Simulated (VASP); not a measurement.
# Zr2AlC (P6_3/mmc) in VASP: single point with r2SCAN

Aim: the single point of Zr2AlC with r2SCAN.

Program: VASP 6.6.1. These are calculated values, not measurements. Logs are shortened: lines on timing, memory, paths and dates and some standing lists are left out, and cuts for length are marked.

### Step 1. The crystal as given

The structure is hexagonal, space group P6_3/mmc (No. 194). The conventional cell has a = 3.315 Å, b = 3.315 Å, c = 14.580 Å, α = 90.00°, β = 90.00°, γ = 120.00°. Zr (site symmetry 3m) has 3 C at 2.29 Å as nearest neighbours. Al (site symmetry -6m2) has 6 Zr at 3.06 Å and 6 Al at 3.32 Å as nearest neighbours. C (site symmetry -3m) is surrounded by 6 Zr at 2.29 Å.

The cell comes from a database or a generator and needn't be the stable form of this composition.

### Step 2. Single point, r2SCAN

File POSCAR:

```
Zr2AlC
1.0
    3.3152498270      0.0000000000      0.0000000000
   -1.6576249135      2.8710905701      0.0000000000
    0.0000000000      0.0000000000     14.5802280575
Zr Al C
4 2 2
Direct
    0.3333333333      0.6666666667      0.0864041547
    0.6666666667      0.3333333333      0.5864041547
    0.6666666667      0.3333333333      0.9135958453
    0.3333333333      0.6666666667      0.4135958453
    0.3333333333      0.6666666667      0.7500000000
    0.6666666667      0.3333333333      0.2500000000
    0.0000000000      0.0000000000      0.0000000000
    0.0000000000      0.0000000000      0.5000000000
```

File INCAR.step1:

```
SYSTEM = Zr2AlC
PREC     = Accurate       ! precision mode
ENCUT    = 520            ! plane-wave cutoff, eV
ISMEAR   = 1              ! smearing method
SIGMA    = 0.01           ! smearing width, eV
LREAL    = .False.        ! projectors in reciprocal space
LASPH    = .True.         ! aspherical terms in the spheres
NELM     = 100            ! most SCF steps
NBANDS   = 41             ! bands
GGA      = PE             ! functional
ALGO     = Normal         ! electronic algorithm
EDIFF    = 1E-4           ! SCF threshold, eV
LWAVE    = .True.         ! write WAVECAR
LCHARG   = .False.        ! write CHGCAR
```

File INCAR.step2:

```
SYSTEM = Zr2AlC
PREC     = Accurate       ! precision mode
ENCUT    = 520            ! plane-wave cutoff, eV
EDIFF    = 1E-6           ! SCF threshold, eV
ISMEAR   = 1              ! smearing method
SIGMA    = 0.01           ! smearing width, eV
LREAL    = .False.        ! projectors in reciprocal space
LASPH    = .True.         ! aspherical terms in the spheres
NELM     = 100            ! most SCF steps
ALGO     = Normal         ! electronic algorithm
ISIF     = 2              ! what is computed and relaxed
LWAVE    = .False.        ! write WAVECAR
LCHARG   = .False.        ! write CHGCAR
METAGGA  = R2SCAN         ! meta-GGA
LMIXTAU  = .True.       
NBANDS   = 41             ! bands
ISTART   = 1
```

File KPOINTS:

```
Automatic mesh
0
Gamma
  9 9 2
  0 0 0.5
```

Potentials or basis: VASP PAW PBE potentials, release 64 (Zr_sv, Al, C).

Started as:

```
> cat potpaw_PBE.64/Zr_sv/POTCAR potpaw_PBE.64/Al/POTCAR potpaw_PBE.64/C/POTCAR > POTCAR
> cp INCAR.step1 INCAR
> mpirun -np 1 vasp_std > vasp.out
> cp INCAR.step2 INCAR
> mpirun -np 1 vasp_std > vasp.out
```

OUTCAR:

```text
SYSTEM = Zr2AlC
   PREC = Accurate
   ENCUT = 520
   EDIFF = 1E-6
   ISMEAR = 1
   LREAL = .False.
   LASPH = .True.
   NELM = 100
   ISIF = 2
   METAGGA = R2SCAN
   ISTART = 1

 ion  position               nearest neighbor table
   1  0.333  0.667  0.086-   7 2.29   7 2.29   7 2.29   6 3.06   6 3.06   6 3.06   3 3.16   3 3.16
                             3 3.16
   2  0.667  0.333  0.586-   8 2.29   8 2.29   8 2.29   5 3.06   5 3.06   5 3.06   4 3.16   4 3.16
                             4 3.16
   3  0.667  0.333  0.914-   7 2.29   7 2.29   7 2.29   5 3.06   5 3.06   5 3.06   1 3.16   1 3.16
                             1 3.16
   4  0.333  0.667  0.414-   8 2.29   8 2.29   8 2.29   6 3.06   6 3.06   6 3.06   2 3.16   2 3.16
                             2 3.16
   5  0.333  0.667  0.750-   2 3.06   3 3.06   2 3.06   3 3.06   2 3.06   3 3.06
   6  0.667  0.333  0.250-   1 3.06   4 3.06   1 3.06   4 3.06   1 3.06   4 3.06
   7  0.000  0.000  0.000-   1 2.29   3 2.29   3 2.29   1 2.29   3 2.29   1 2.29
   8  0.000  0.000  0.500-   2 2.29   4 2.29   2 2.29   4 2.29   2 2.29   4 2.29

  LATTYP: Found a hexagonal cell.
 ALAT       =     3.3152498270
 C/A-ratio  =     4.3979274017

  Lattice vectors:

 A1 = (   3.3152498270,   0.0000000000,   0.0000000000)
 A2 = (  -1.6576249135,   2.8710905701,   0.0000000000)
 A3 = (   0.0000000000,   0.0000000000,  14.5802280575)

Analysis of symmetry for initial positions (statically):
=====================================================================
 Subroutine PRICEL returns:
 Original cell was already a primitive cell.

 Routine SETGRP: Setting up the symmetry group for a
 hexagonal supercell.

 Subroutine GETGRP returns: Found 24 space group operations
 (whereof 12 operations were pure point group operations)
 out of a pool of 24 trial point group operations.

The static configuration has the point symmetry D_3d.
 The point group associated with its full space group is D_6h.

Analysis of symmetry for dynamics (positions and initial velocities):
=====================================================================
 Subroutine PRICEL returns:
 Original cell was already a primitive cell.

 Routine SETGRP: Setting up the symmetry group for a
 hexagonal supercell.

 Subroutine GETGRP returns: Found 24 space group operations
 (whereof 12 operations were pure point group operations)
 out of a pool of 24 trial point group operations.

The dynamic configuration has the point symmetry D_3d.
 The point group associated with its full space group is D_6h.

 Subroutine INISYM returns: Found 24 space group operations
 (whereof 12 operations are pure point group operations),
 and found     1 'primitive' translations

----------------------------------------------------------------------------------------

                                     Primitive cell

  volume of cell :     138.7802

  direct lattice vectors                    reciprocal lattice vectors
     3.315249827  0.000000000  0.000000000     0.301636393  0.174149853  0.000000000
    -1.657624914  2.871090570  0.000000000     0.000000000  0.348299705  0.000000000
     0.000000000  0.000000000 14.580228057     0.000000000  0.000000000  0.068586033

  length of vectors
     3.315249827  3.315249827 14.580228057     0.348299705  0.348299705  0.068586033

  position of ions in fractional coordinates (direct lattice)
     0.333333333  0.666666667  0.086404155
     0.666666667  0.333333333  0.586404155
     0.666666667  0.333333333  0.913595845
     0.333333333  0.666666667  0.413595845
     0.333333333  0.666666667  0.750000000
     0.666666667  0.333333333  0.250000000
     0.000000000  0.000000000  0.000000000
     0.000000000  0.000000000  0.500000000

  ion indices of the primitive-cell ions
   primitive index   ion index
                 1           1
                 2           2
                 3           3
                 4           4
                 5           5
                 6           6
                 7           7
                 8           8

----------------------------------------------------------------------------------------

 KPOINTS: Automatic mesh

Automatic generation of k-mesh.
 Grid dimensions read from file:
 generate k-points for:    9    9    2

 Generating k-lattice:

  Cartesian coordinates                     Fractional coordinates (reciprocal lattice)
     0.033515155  0.019349984  0.000000000     0.111111111  0.000000000  0.000000000
     0.000000000  0.038699967  0.000000000     0.000000000  0.111111111  0.000000000
     0.000000000  0.000000000  0.034293016     0.000000000  0.000000000  0.500000000

  Length of vectors
     0.038699967  0.038699967  0.034293016

  Shift w.r.t. Gamma in fractional coordinates (k-lattice)
     0.000000000  0.000000000  0.500000000

 Subroutine IBZKPT returns following result:
 ===========================================

 Found     12 irreducible k-points:

 Following reciprocal coordinates:
            Coordinates               Weight
  0.000000  0.000000  0.250000      2.000000
  0.111111  0.000000  0.250000     12.000000
  0.222222 -0.000000  0.250000     12.000000
  0.333333 -0.000000  0.250000     12.000000
  0.444444 -0.000000  0.250000     12.000000
  0.111111  0.111111  0.250000     12.000000
  0.222222  0.111111  0.250000     24.000000
  0.333333  0.111111  0.250000     24.000000
  0.444444  0.111111  0.250000     12.000000
  0.222222  0.222222  0.250000     12.000000
  0.333333  0.222222  0.250000     24.000000
  0.333333  0.333333  0.250000      4.000000
   k-points           NKPTS =     12   k-points in BZ     NKDIM =     12   number of bands    NBANDS=     41
   number of dos      NEDOS =    301   number of ions     NIONS =      8
   total plane-waves  NPLWV =  84672
   dimension x,y,z NGX =    28 NGY =   28 NGZ =  108
   dimension x,y,z NGXF=    56 NGYF=   56 NGZF=  216
   ions per type =               4   2   2
   NGX,Y,Z   is equivalent  to a cutoff of  14.04, 14.04, 12.31 a.u.
   NGXF,Y,Z  is equivalent  to a cutoff of  28.08, 28.08, 24.63 a.u.
 SYSTEM =  Zr2AlC
   PREC   = accura    normal or accurate (medium, high low for compatibility)
   ISTART =      1    job   : 0-new  1-cont  2-samecut
   ICHARG =      0    charge: 1-file 2-atom 10-const
   ISPIN  =      1    spin polarized calculation?
   LNONCOLLINEAR =      F non collinear calculations
   LSORBIT =      F    spin-orbit coupling
   LASPH  =      T    aspherical Exc in radial PAW
   ENCUT  =  520.0 eV  38.22 Ry    6.18 a.u.   6.16  6.16 27.11*2*pi/ulx,y,z
   NELM   =    100;   NELMIN=  2; NELMDL=  0     # of ELM steps
   EDIFF  = 0.1E-05   stopping-criterion for ELM
   LREAL  =      F    real-space projection
   EDIFFG = 0.1E-04   stopping-criterion for IOM
   NSW    =      0    number of steps for IOM
   IBRION =     -1    ionic relax: 0-MD 1-quasi-New 2-CG
   NFREE  =      0    steps in history (QN), initial steepest desc. (CG)
   ISIF   =      2    stress and relaxation
   ISYM   =      2    0-nonsym 1-usesym 2-fastsym
   POTIM  = 0.5000    time-step for ionic-motion
   TEBEG  =    0.0;   TEEND  =   0.0 temperature during run
   PSTRESS=    0.0 pullay stress
   NELECT =      62.0000    total number of electrons
   NUPDOWN=      -1.0000    fix difference up-down
   EMIN   =  10.00;   EMAX   =-10.00  energy-range for DOS
   EFERMI =   0.00;   METHOD = LEGACY
   ISMEAR =     1;   SIGMA  =   0.01  broadening in eV -4-tet -1-fermi 0-gaus
   EFERMI_NEDOS =   21; number of points for ismear=-14 and -15
   IALGO  =     38    algorithm
   IMIX   =      4    mixing-type and parameters
     AMIX     =   0.40;   BMIX     =  1.00
     AMIX_MAG =   1.60;   BMIX_MAG =  1.00
  volume/ion in A,a.u.               =      17.35       117.07
  Fermi-wavevector in a.u.,A,eV,Ry     =   1.251496  2.364985 21.310030  1.566243
  Thomas-Fermi vector in A             =   2.385441
   LORBIT       =      0    0 simple, 1 ext, 2 COOP (PROOUT), +10 PAW based schemes
   METAGGA = R2SCAN    functional components
   LHFCALC =     F    Hartree Fock is set to
   AEXX    =    0.0000 exact exchange contribution
   IVDW    =     0    specifies the selected vdW correction
   LEPSILON=     F    determine dielectric tensor
   LRPA    =     F    only Hartree local field effects (RPA)
 non-spin polarized calculation
 Methfessel and Paxton  Order N= 1 SIGMA  =   0.01
  energy-cutoff  :      520.00
  volume of cell :      138.78
 maximum number of plane-waves:      3750
 NGX is ok and might be reduce to    28
   NGX = 13   NGY = 13   NGZ = 55

 number of electron      62.0000001 magnetization

 Free energy of the ion-electron system (eV)
  ---------------------------------------------------
  ext. energy  EPLUGINS =         0.00000000
  ---------------------------------------------------
  free energy    TOTEN  =      -130.34783670 eV

  energy without entropy =     -130.34772985  energy(sigma->0) =     -130.34780108

 E-fermi :   8.2193     XC(G=0): -11.7707

 val. band max:        8.1454598442   @ k =   0.2222   0.2222   0.2500
 cond. band min:       8.2237002524   @ k =   0.1111   0.1111   0.2500
 fundamental gap:      0.0782404082
 Fermi energy:         8.2193339841

 k-point     1 :       0.0000    0.0000    0.2500
  band No.  band energies     occupation
      1     -41.9416      2.00000
      2     -41.9415      2.00000
      3     -41.8464      2.00000
      4     -41.8463      2.00000
      5     -19.7362      2.00000
      6     -19.7310      2.00000
[... 33 lines left out ...]
     40      12.2075      0.00000
     41      12.2941      0.00000

 k-point     2 :       0.1111    0.0000    0.2500
  band No.  band energies     occupation
      1     -41.9307      2.00000
      2     -41.9306      2.00000
      3     -41.8406      2.00000
      4     -41.8405      2.00000
      5     -19.7151      2.00000
      6     -19.7102      2.00000
[... 429 lines left out ...]
     40      12.1854      0.00000
     41      12.4561      0.00000

 k-point    12 :       0.3333    0.3333    0.2500
  band No.  band energies     occupation
      1     -41.8133      2.00000
      2     -41.8133      2.00000
      3     -41.8132      2.00000
      4     -41.8132      2.00000
      5     -19.5625      2.00000
      6     -19.5622      2.00000
[... 33 lines left out ...]
     40      11.8997      0.00000
     41      11.8997      0.00000

------------------------ aborting loop because EDIFF is reached ----------------------------------------

  FORCE on cell =-STRESS in cart. coord.  units (eV):
  Direction    XX          YY          ZZ          XY          YZ          ZX
  --------------------------------------------------------------------------------------
  -------------------------------------------------------------------------------------
  Total        0.4360969      0.4360969      0.6469376      0.0000000      0.0000000      0.0000000
  in kB        5.0346131      5.0346131      7.4687088      0.0000000      0.0000000      0.0000000
  external PRESSURE =       5.8459783 kB  Pullay stress =       0.0000000 kB

 VOLUME and BASIS-vectors are now :
 -----------------------------------------------------------------------------
  energy-cutoff  :      520.00
  volume of cell :      138.78
      direct lattice vectors                 reciprocal lattice vectors
     3.315249827  0.000000000  0.000000000     0.301636393  0.174149853  0.000000000
    -1.657624914  2.871090570  0.000000000     0.000000000  0.348299705  0.000000000
     0.000000000  0.000000000 14.580228057     0.000000000  0.000000000  0.068586033

 POSITION                                       TOTAL-FORCE (eV/Angst)
 -----------------------------------------------------------------------------------
     -0.00000      1.91406      1.25979        -0.000000     -0.000000      0.094949
      1.65762      0.95703      8.54991         0.000000      0.000000      0.094949
      1.65762      0.95703     13.32044         0.000000      0.000000     -0.094949
     -0.00000      1.91406      6.03032        -0.000000     -0.000000     -0.094949
     -0.00000      1.91406     10.93517         0.000000      0.000000      0.000000
      1.65762      0.95703      3.64506        -0.000000     -0.000000      0.000000
      0.00000      0.00000      0.00000        -0.000000      0.000000      0.000000
      0.00000      0.00000      7.29011        -0.000000      0.000000      0.000000
 -----------------------------------------------------------------------------------
    total drift:                               -0.000000      0.000000     -0.000000

  FREE ENERGIE OF THE ION-ELECTRON SYSTEM (eV)
  ---------------------------------------------------
  free  energy   TOTEN  =      -130.3478366974 eV

  energy  without entropy=     -130.3477298521  energy(sigma->0) =     -130.34780108
```

Run time: 4.2 min. Hardware: 1 thread of Intel Xeon Platinum 8488C (Sapphire Rapids), shared host; peak memory 0.33 GiB.

What came out:

* Free energy: -130.3478 eV
* Pressure: 0.6 GPa
* Largest force: 0.095 eV/Å
* Band gap on the k mesh: none (metal or under the smearing width)

Forces in eV/Å, atoms in the order of the input:
```
Zr   0.000  0.000  0.095
Zr   0.000  0.000  0.095
Zr   0.000  0.000 -0.095
Zr   0.000  0.000 -0.095
Al   0.000  0.000  0.000
Al   0.000  0.000  0.000
C    0.000  0.000  0.000
C    0.000  0.000  0.000
```

Stress tensor (GPa, compression positive):
```
0.50 0.00 0.00
0.00 0.50 0.00
0.00 0.00 0.75
```

Caveat: the PAW data sets were made with another functional, which shifts forces and pressure a little.
